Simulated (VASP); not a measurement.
# Na2Au: how cutoff and mesh change the relaxed cell

Aim: test the relaxed volume of Na2Au against cutoff and mesh. The starting structure is a measured crystal structure from the Crystallography Open Database. The first relaxation on each setting starts from this cell expanded by 3 % in volume.

Main program and level: VASP 6.6.1; Kohn-Sham DFT with plane waves and PAW; PBEsol.

## 1. Starting point

It takes space group I4/mcm (No. 140, tetragonal). Conventional cell: a = 7.417 Å, b = 7.417 Å, c = 5.522 Å, α = 90.00°, β = 90.00°, γ = 90.00°. Au has 2 Au at 2.76 Å and 8 Na at 3.12 Å nearest. Nearest to Na lie 4 Au at 3.12 Å and 3 Na at 3.31 to 3.37 Å. Farther neighbours are not listed.

## 2. Reference relaxation

This run starts from the cell of an earlier relaxation, which isn't shown; the restart sets up the plane waves anew.

INCAR

```
SYSTEM = Na2Au
PREC = Accurate
ENCUT = 450
EDIFF = 1E-06
NELM = 100
ISMEAR = 1
SIGMA = 0.15
LREAL = .FALSE.
ALGO = Normal
GGA = PS
NBANDS = 31
LASPH = .TRUE.
LORBIT = 11
LWAVE = .FALSE.
LCHARG = .FALSE.
KPAR = 8
IBRION = 2
NSW = 50
ISIF = 3
EDIFFG = -0.006
```

POSCAR

```
Na2Au
1.0
   -3.6333406323      3.6333406323      2.7791840066
    3.6333406323     -3.6333406323      2.7791840066
    3.6333406323      3.6333406323     -2.7791840066
Au Na
2 4
Direct
    0.2500000000      0.2500000000      0.0000000000
    0.7500000000      0.7500000000      0.0000000000
    0.3281711425      0.1718288575      0.5000000000
    0.8281711425      0.3281711425      0.1563422851
    0.6718288575      0.8281711425      0.5000000000
    0.1718288575      0.6718288575      0.8436577149
```

KPOINTS

```
Automatic mesh
0
Gamma
8 8 8
0 0 0
```

Potentials, in the order of the species: Au and Na_pv (PBE family, release 64).

On the command line:

```console
$ mpirun -np 8 vasp_std
```

Output:

```text
[banner, memory and clock lines left out]
running    8 mpi-ranks, on    1 nodes
 distrk:  each k-point on    1 cores,    8 groups
 distr:  one band on    1 cores,    1 groups

 POSCAR found type information on POSCAR AuNa
 POSCAR found :  2 types and       6 ions
|                                                                             |
|           W    W    AA    RRRRR   N    N  II  N    N   GGGG   !!!           |
|           W    W   A  A   R    R  NN   N  II  NN   N  G    G  !!!           |
|           W    W  A    A  R    R  N N  N  II  N N  N  G       !!!           |
|           W WW W  AAAAAA  RRRRR   N  N N  II  N  N N  G  GGG   !            |
|           WW  WW  A    A  R   R   N   NN  II  N   NN  G    G                |
|           W    W  A    A  R    R  N    N  II  N    N   GGGG   !!!           |
|                                                                             |
|     For optimal performance we recommend to set                             |
|       NCORE = 2 up to number-of-cores-per-socket                            |
|     NCORE specifies how many cores store one orbital (NPAR=cpu/NCORE).      |
|     This setting can greatly improve the performance of VASP for DFT.       |
|     The default, NCORE=1 might be grossly inefficient on modern             |
|     multi-core architectures or massively parallel machines. Do your        |
|     Unfortunately you need to use the default for GW and RPA                |
|     calculations (for HF NCORE is supported but not extensively tested      |
|     yet).                                                                   |
|                                                                             |

|                                                                             |
|               ----> ADVICE to this user running VASP <----                  |
|                                                                             |
|     You enforced a specific xc type in the INCAR file but a different       |
|     [... a line on the potential file left out ...]
|     I HOPE YOU KNOW WHAT YOU ARE DOING!                                     |
|                                                                             |

 LDA part: xc-table for (Slater+PW92), standard interpolation
 POSCAR, INCAR and KPOINTS ok, starting setup
 FFT: planning ... GRIDC
 FFT: planning ... GRID_SOFT
 FFT: planning ... GRID
 WAVECAR not read
 entering main loop
       N       E                     dE             d eps       ncg     rms          rms(c)
DAV:   1     0.449037855984E+03    0.44904E+03   -0.23566E+04  3665   0.161E+03
DAV:   2     0.195728180683E+02   -0.42947E+03   -0.41239E+03  3784   0.441E+02
DAV:   3    -0.147624330493E+02   -0.34335E+02   -0.33191E+02  4472   0.133E+02
DAV:   4    -0.155453432164E+02   -0.78291E+00   -0.78076E+00  3903   0.204E+01
DAV:   5    -0.155641832097E+02   -0.18840E-01   -0.18838E-01  4704   0.331E+00    0.611E+00
DAV:   6    -0.149080782122E+02    0.65610E+00   -0.23819E+00  3882   0.824E+00    0.281E+00
DAV:   7    -0.148035423740E+02    0.10454E+00   -0.10812E-01  3960   0.180E+00    0.157E+00
DAV:   8    -0.147678092086E+02    0.35733E-01   -0.91484E-02  3980   0.141E+00    0.324E-01
DAV:   9    -0.147674657733E+02    0.34344E-03   -0.48335E-03  3889   0.504E-01    0.207E-01
DAV:  10    -0.147674311611E+02    0.34612E-04   -0.45182E-04  4208   0.142E-01    0.246E-02
DAV:  11    -0.147674251206E+02    0.60405E-05   -0.25496E-05  4171   0.426E-02    0.707E-03
DAV:  12    -0.147674252186E+02   -0.98022E-07   -0.42732E-06  3885   0.194E-02
   1 F= -.14767425E+02 E0= -.14766718E+02  d E =-.147674E+02
 curvature:   0.00 expect dE= 0.000E+00 dE for cont linesearch  0.000E+00
 trial: gam= 0.00000 g(F)=  0.147E-06 g(S)=  0.268E-04 ort = 0.000E+00 (trialstep = 0.100E+01)
 search vector abs. value=  0.269E-04
 bond charge predicted
       N       E                     dE             d eps       ncg     rms          rms(c)
DAV:   1    -0.147677522359E+02   -0.32712E-03   -0.65709E-03  4211   0.862E-01    0.123E-01
DAV:   2    -0.147674471466E+02    0.30509E-03   -0.11499E-03  3959   0.242E-01    0.478E-02
DAV:   3    -0.147674289237E+02    0.18223E-04   -0.34667E-05  4040   0.523E-02    0.263E-02
DAV:   4    -0.147674210680E+02    0.78557E-05   -0.10304E-05  4598   0.330E-02    0.283E-03
DAV:   5    -0.147674209976E+02    0.70393E-07   -0.44042E-07  2046   0.786E-03
   2 F= -.14767421E+02 E0= -.14766712E+02  d E =0.422098E-05
 trial-energy change:    0.000004  1 .order    0.000001   -0.000027    0.000029
 step:   0.4847(harm=  0.4847)  dis= 0.00001  next Energy=   -14.767432 (dE=-0.653E-05)
 bond charge predicted
       N       E                     dE             d eps       ncg     rms          rms(c)
DAV:   1    -0.147675129679E+02   -0.91900E-04   -0.17613E-03  4246   0.444E-01    0.637E-02
DAV:   2    -0.147674327634E+02    0.80204E-04   -0.30777E-04  3924   0.125E-01    0.244E-02
DAV:   3    -0.147674281232E+02    0.46401E-05   -0.93038E-06  4011   0.271E-02    0.134E-02
DAV:   4    -0.147674253775E+02    0.27457E-05   -0.26610E-06  3363   0.170E-02    0.147E-03
DAV:   5    -0.147674251991E+02    0.17843E-06   -0.19652E-07  1941   0.504E-03
   3 F= -.14767425E+02 E0= -.14766717E+02  d E =0.195378E-07
 curvature:  -0.24 expect dE=-0.231E-06 dE for cont linesearch -0.167E-06
 trial: gam=-0.12463 g(F)=  0.291E-06 g(S)=  0.661E-06 ort = 0.431E-05 (trialstep = 0.897E+00)
 search vector abs. value=  0.296E-06
 reached required accuracy - stopping structural energy minimisation
```

It took 46 s on 8 MPI ranks of AMD EPYC 9R14 (Zen 4), shared host; peak memory 2.9 GiB; 6 min of CPU time.

The logs omit lines about the potential files and the build; timing stands in the text.

From OUTCAR (step 2):

```text
ion  position               nearest neighbor table
   1  0.250  0.250  0.000-   2 2.78   2 2.78   3 3.03   3 3.03   5 3.03   5 3.03   4 3.03   6 3.03
                             4 3.03   6 3.03
   2  0.750  0.750  0.000-   1 2.78   1 2.78   5 3.03   5 3.03   3 3.03   3 3.03   6 3.03   4 3.03
                             4 3.03   6 3.03
   3  0.328  0.172  0.500-   2 3.03   1 3.03   1 3.03   2 3.03
   4  0.828  0.328  0.156-   2 3.03   1 3.03   1 3.03   2 3.03
   5  0.672  0.828  0.500-   1 3.03   2 3.03   2 3.03   1 3.03
   6  0.172  0.672  0.844-   2 3.03   1 3.03   1 3.03   2 3.03

  LATTYP: Found a body centered tetragonal cell.
 ALAT       =     7.2666812646
 C/A-ratio  =     0.7649114927

 Subroutine GETGRP returns: Found 16 space group operations
 (whereof  8 operations were pure point group operations)

The static configuration has the point symmetry C_4h.
 The point group associated with its full space group is D_4h.

 Found     59 irreducible k-points:

   k-points           NKPTS =     59   k-points in BZ     NKDIM =     59   number of bands    NBANDS=     31

   dimension x,y,z NGX =    40 NGY =   40 NGZ =   40
   dimension x,y,z NGXF=    80 NGYF=   80 NGZF=   80

   ENCUT  =  450.0 eV  33.07 Ry    5.75 a.u.  10.10 10.10 10.10*2*pi/ulx,y,z

   NELECT =      50.0000    total number of electrons

 k-points in reciprocal lattice and weights: Automatic mesh
   0.00000000  0.00000000  0.00000000       0.002
   0.12500000  0.00000000  0.00000000       0.016
   0.25000000  0.00000000  0.00000000       0.016
   0.37500000  0.00000000  0.00000000       0.016
   0.50000000  0.00000000  0.00000000       0.008
   0.12500000  0.12500000  0.00000000       0.016
   0.25000000  0.12500000  0.00000000       0.031
   0.37500000  0.12500000  0.00000000       0.031
   0.50000000  0.12500000  0.00000000       0.031
[...]
-0.37500000 -0.37500000  0.37500000       0.004
   0.50000000  0.50000000  0.50000000       0.002

 average (electrostatic) potential at core
       1 -70.5463       2 -70.5463       3 -47.1301       4 -47.1301       5 -47.1301
       6 -47.1301

 E-fermi :   2.7786

 k-point     1 :       0.0000    0.0000    0.0000
  band No.  band energies     occupation
    ...
     19      -0.9901      2.00000
     20      -0.9509      2.00000
     21      -0.4515      2.00000
     22      -0.0764      2.00000
     23      -0.0764      2.00000
     24       3.5455     -0.00000
     25       3.5818     -0.00000
     26       3.5818     -0.00000
     27       4.1393     -0.00000
     28       4.8789     -0.00000
    ...

 k-point     2 :       0.1250    0.0000    0.0000
  band No.  band energies     occupation
    ...
     20      -0.9697      2.00000
     21      -0.5049      2.00000
     22      -0.1938      2.00000
     23      -0.1937      2.00000
     24       2.7929      0.83861
     25       3.0088     -0.05215
     26       3.5734     -0.00000
     27       4.4017     -0.00000
     28       5.0753     -0.00000
     29       5.2862     -0.00000
    ...

 k-point     3 :       0.2500    0.0000    0.0000
  band No.  band energies     occupation
    ...
     21      -0.6662      2.00000
     22      -0.4984      2.00000
     23      -0.4953      2.00000
     24       1.2257      2.00000
     25       2.7364      1.45548
     26       3.5825     -0.00000
     27       4.1978     -0.00000
     28       4.7308     -0.00000
     29       5.5006     -0.00000
     30       6.0278      0.00000
    ...

  Total        0.0062870      0.0062870      0.0017780      0.0000000      0.0000000      0.0000000
  in kB        0.0686112      0.0686112      0.0194041      0.0000000      0.0000000      0.0000000
  external PRESSURE =       0.0522088 kB  Pullay stress =       0.0000000 kB

  energy-cutoff  :      450.00
  volume of cell :      146.81
      direct lattice vectors                 reciprocal lattice vectors
    -3.633867710  3.633867710  2.779440298     0.000000000  0.137594442  0.179892333
     3.633867710 -3.633867710  2.779440298     0.137594442  0.000000000  0.179892333
     3.633867710  3.633867710 -2.779440298     0.137594442  0.137594442  0.000000000

 POSITION                                       TOTAL-FORCE (eV/Angst)
 -----------------------------------------------------------------------------------
      0.00000      0.00000      1.38972         0.000000      0.000000     -0.000000
      0.00000      0.00000      4.16916         0.000000      0.000000     -0.000000
      1.24882      2.38505      0.00000         0.000868     -0.000868     -0.000000
     -1.24882      2.38505      2.77944        -0.000868     -0.000868     -0.000000
      2.38505      1.24882      2.77944        -0.000868      0.000868      0.000000
      4.88269      1.24882      0.00000         0.000868      0.000868      0.000000
 -----------------------------------------------------------------------------------
    total drift:                               -0.000000     -0.000000      0.000000

  FREE ENERGIE OF THE ION-ELECTRON SYSTEM (eV)
  ---------------------------------------------------
  free  energy   TOTEN  =       -14.7674251991 eV

  energy  without entropy=      -14.7653001373  energy(sigma->0) =      -14.76671685

 reached required accuracy - stopping structural energy minimisation

 total charge
# of ion       s       p       d       tot
------------------------------------------
    1        0.718   0.239   8.713   9.669
    2        0.718   0.239   8.713   9.669
    3        0.096   5.982   0.000   6.078
    4        0.096   5.982   0.000   6.078
    5        0.096   5.982   0.000   6.078
    6        0.096   5.982   0.000   6.078
--------------------------------------------------
tot          1.819  24.408  17.425  43.652

[... 3 further parts left out ...]
```

The PAW data sets were made with PBE, which is usual practice but a small mismatch for other functionals. The run keeps the 16 symmetry operations of its start, so it cannot find a distortion of lower symmetry.

The reference relaxation ends at 24.468 Å³ an atom.

## 3. Relaxation with a cutoff of 260 eV

Against step 2 the input has ENCUT = 260. This run starts from the cell of an earlier relaxation, which isn't shown; the restart sets up the plane waves anew.

INCAR: that of step 2 with these lines changed.

```diff
@@ -2,3 +2,3 @@
 PREC = Accurate
-ENCUT = 450
+ENCUT = 260
 EDIFF = 1E-06
```

POSCAR

```
Na2Au
1.0
   -3.6174264154      3.6174264154      2.7631198698
    3.6174264154     -3.6174264154      2.7631198698
    3.6174264154      3.6174264154     -2.7631198698
Au Na
2 4
Direct
    0.2500000000      0.2500000000      0.0000000000
    0.7500000000      0.7500000000      0.0000000000
    0.3290507132      0.1709492868      0.5000000000
    0.8290507132      0.3290507132      0.1581014264
    0.6709492868      0.8290507132      0.5000000000
    0.1709492868      0.6709492868      0.8418985736
```

KPOINTS is that of step 2.

On the command line:

```console
$ mpirun -np 8 vasp_std
```

Output:

```text
[banner, memory and clock lines left out]
running    8 mpi-ranks, on    1 nodes
[...]
[... a notice as in an earlier step ...]

 [... a notice as in an earlier step ...]

 LDA part: xc-table for (Slater+PW92), standard interpolation
 POSCAR, INCAR and KPOINTS ok, starting setup
[...]
entering main loop
       N       E                     dE             d eps       ncg     rms          rms(c)
DAV:   1     0.351251851081E+03    0.35125E+03   -0.18301E+04  3760   0.112E+03
DAV:   2     0.757825817638E+01   -0.34367E+03   -0.32869E+03  3966   0.345E+02
DAV:   3    -0.151565774201E+02   -0.22735E+02   -0.22165E+02  4276   0.104E+02
DAV:   4    -0.155602054437E+02   -0.40363E+00   -0.40332E+00  3910   0.140E+01
[...]
DAV:  10    -0.147845129070E+02    0.36761E-04   -0.44040E-04  4092   0.131E-01    0.239E-02
DAV:  11    -0.147845067190E+02    0.61880E-05   -0.23057E-05  4228   0.388E-02    0.719E-03
DAV:  12    -0.147845071975E+02   -0.47845E-06   -0.37871E-06  3462   0.173E-02
   1 F= -.14784507E+02 E0= -.14783748E+02  d E =-.147845E+02
[... from here on, the cycles between the ionic steps are left out ...]
   2 F= -.14790656E+02 E0= -.14789895E+02  d E =-.614906E-02
   3 F= -.14790668E+02 E0= -.14789907E+02  d E =-.616047E-02
   4 F= -.14791143E+02 E0= -.14790453E+02  d E =-.475303E-03
   5 F= -.14791339E+02 E0= -.14790723E+02  d E =-.671271E-03
   6 F= -.14791347E+02 E0= -.14790747E+02  d E =-.679652E-03
   7 F= -.14791402E+02 E0= -.14790802E+02  d E =-.545763E-04
   8 F= -.14791401E+02 E0= -.14790801E+02  d E =-.541110E-04
   9 F= -.14791447E+02 E0= -.14790845E+02  d E =-.451026E-04
  10 F= -.14791538E+02 E0= -.14790930E+02  d E =-.136523E-03
[...]
reached required accuracy - stopping structural energy minimisation
```

Elapsed: 52 s, on 8 MPI ranks; peak memory 1.8 GiB; 6.8 min of CPU time.

Parts of OUTCAR (step 3):

```text
  Total       -0.0230512     -0.0230512     -0.0163629      0.0000000      0.0000000      0.0000000
  in kB       -0.2600982     -0.2600982     -0.1846308      0.0000000      0.0000000      0.0000000
  external PRESSURE =      -0.2349424 kB  Pullay stress =       0.0000000 kB

 POSITION                                       TOTAL-FORCE (eV/Angst)
 -----------------------------------------------------------------------------------
      0.00000      0.00000      1.37923         0.000000     -0.000000     -0.000000
      0.00000      0.00000      4.13769         0.000000     -0.000000     -0.000000
      1.22205      2.36527      0.00000        -0.003607      0.003607     -0.000000
     -1.22205      2.36527      2.75846         0.003607      0.003607     -0.000000
      2.36527      1.22205      2.75846         0.003607     -0.003607     -0.000000
      4.80938      1.22205      0.00000        -0.003607     -0.003607      0.000000
 -----------------------------------------------------------------------------------
    total drift:                                0.000000      0.000000      0.000000

  FREE ENERGIE OF THE ION-ELECTRON SYSTEM (eV)
  ---------------------------------------------------
  free  energy   TOTEN  =       -14.7915379570 eV

  energy  without entropy=      -14.7897129502  energy(sigma->0) =      -14.79092962

[... 2 parts as in an earlier step ...]

[... 2 further parts left out ...]
[key lines of the parts left out:]
E-fermi :   2.9842
```

Logs of long relaxations may skip ionic steps without a mark.

With a cutoff of 260 eV the cell ends at 23.666 Å³ an atom, -3.28 % from the reference, and since the restart alone still moved it by -1.8 % it may not have settled.

[end of part 1 of 2]

[Lines on the potential files, build, host, timing and source positions are cut from VASP's logs without a mark.]

[Logs are printed without paths, hosts, clocks, repeated set-up lines and the standing remarks that a program may print on its own settings, such as how far it seeks lower states.]

[Hosts, paths, dates, database ids (printed as entryN), source tags and the programs' standing remarks are cut or masked in the printed files.]
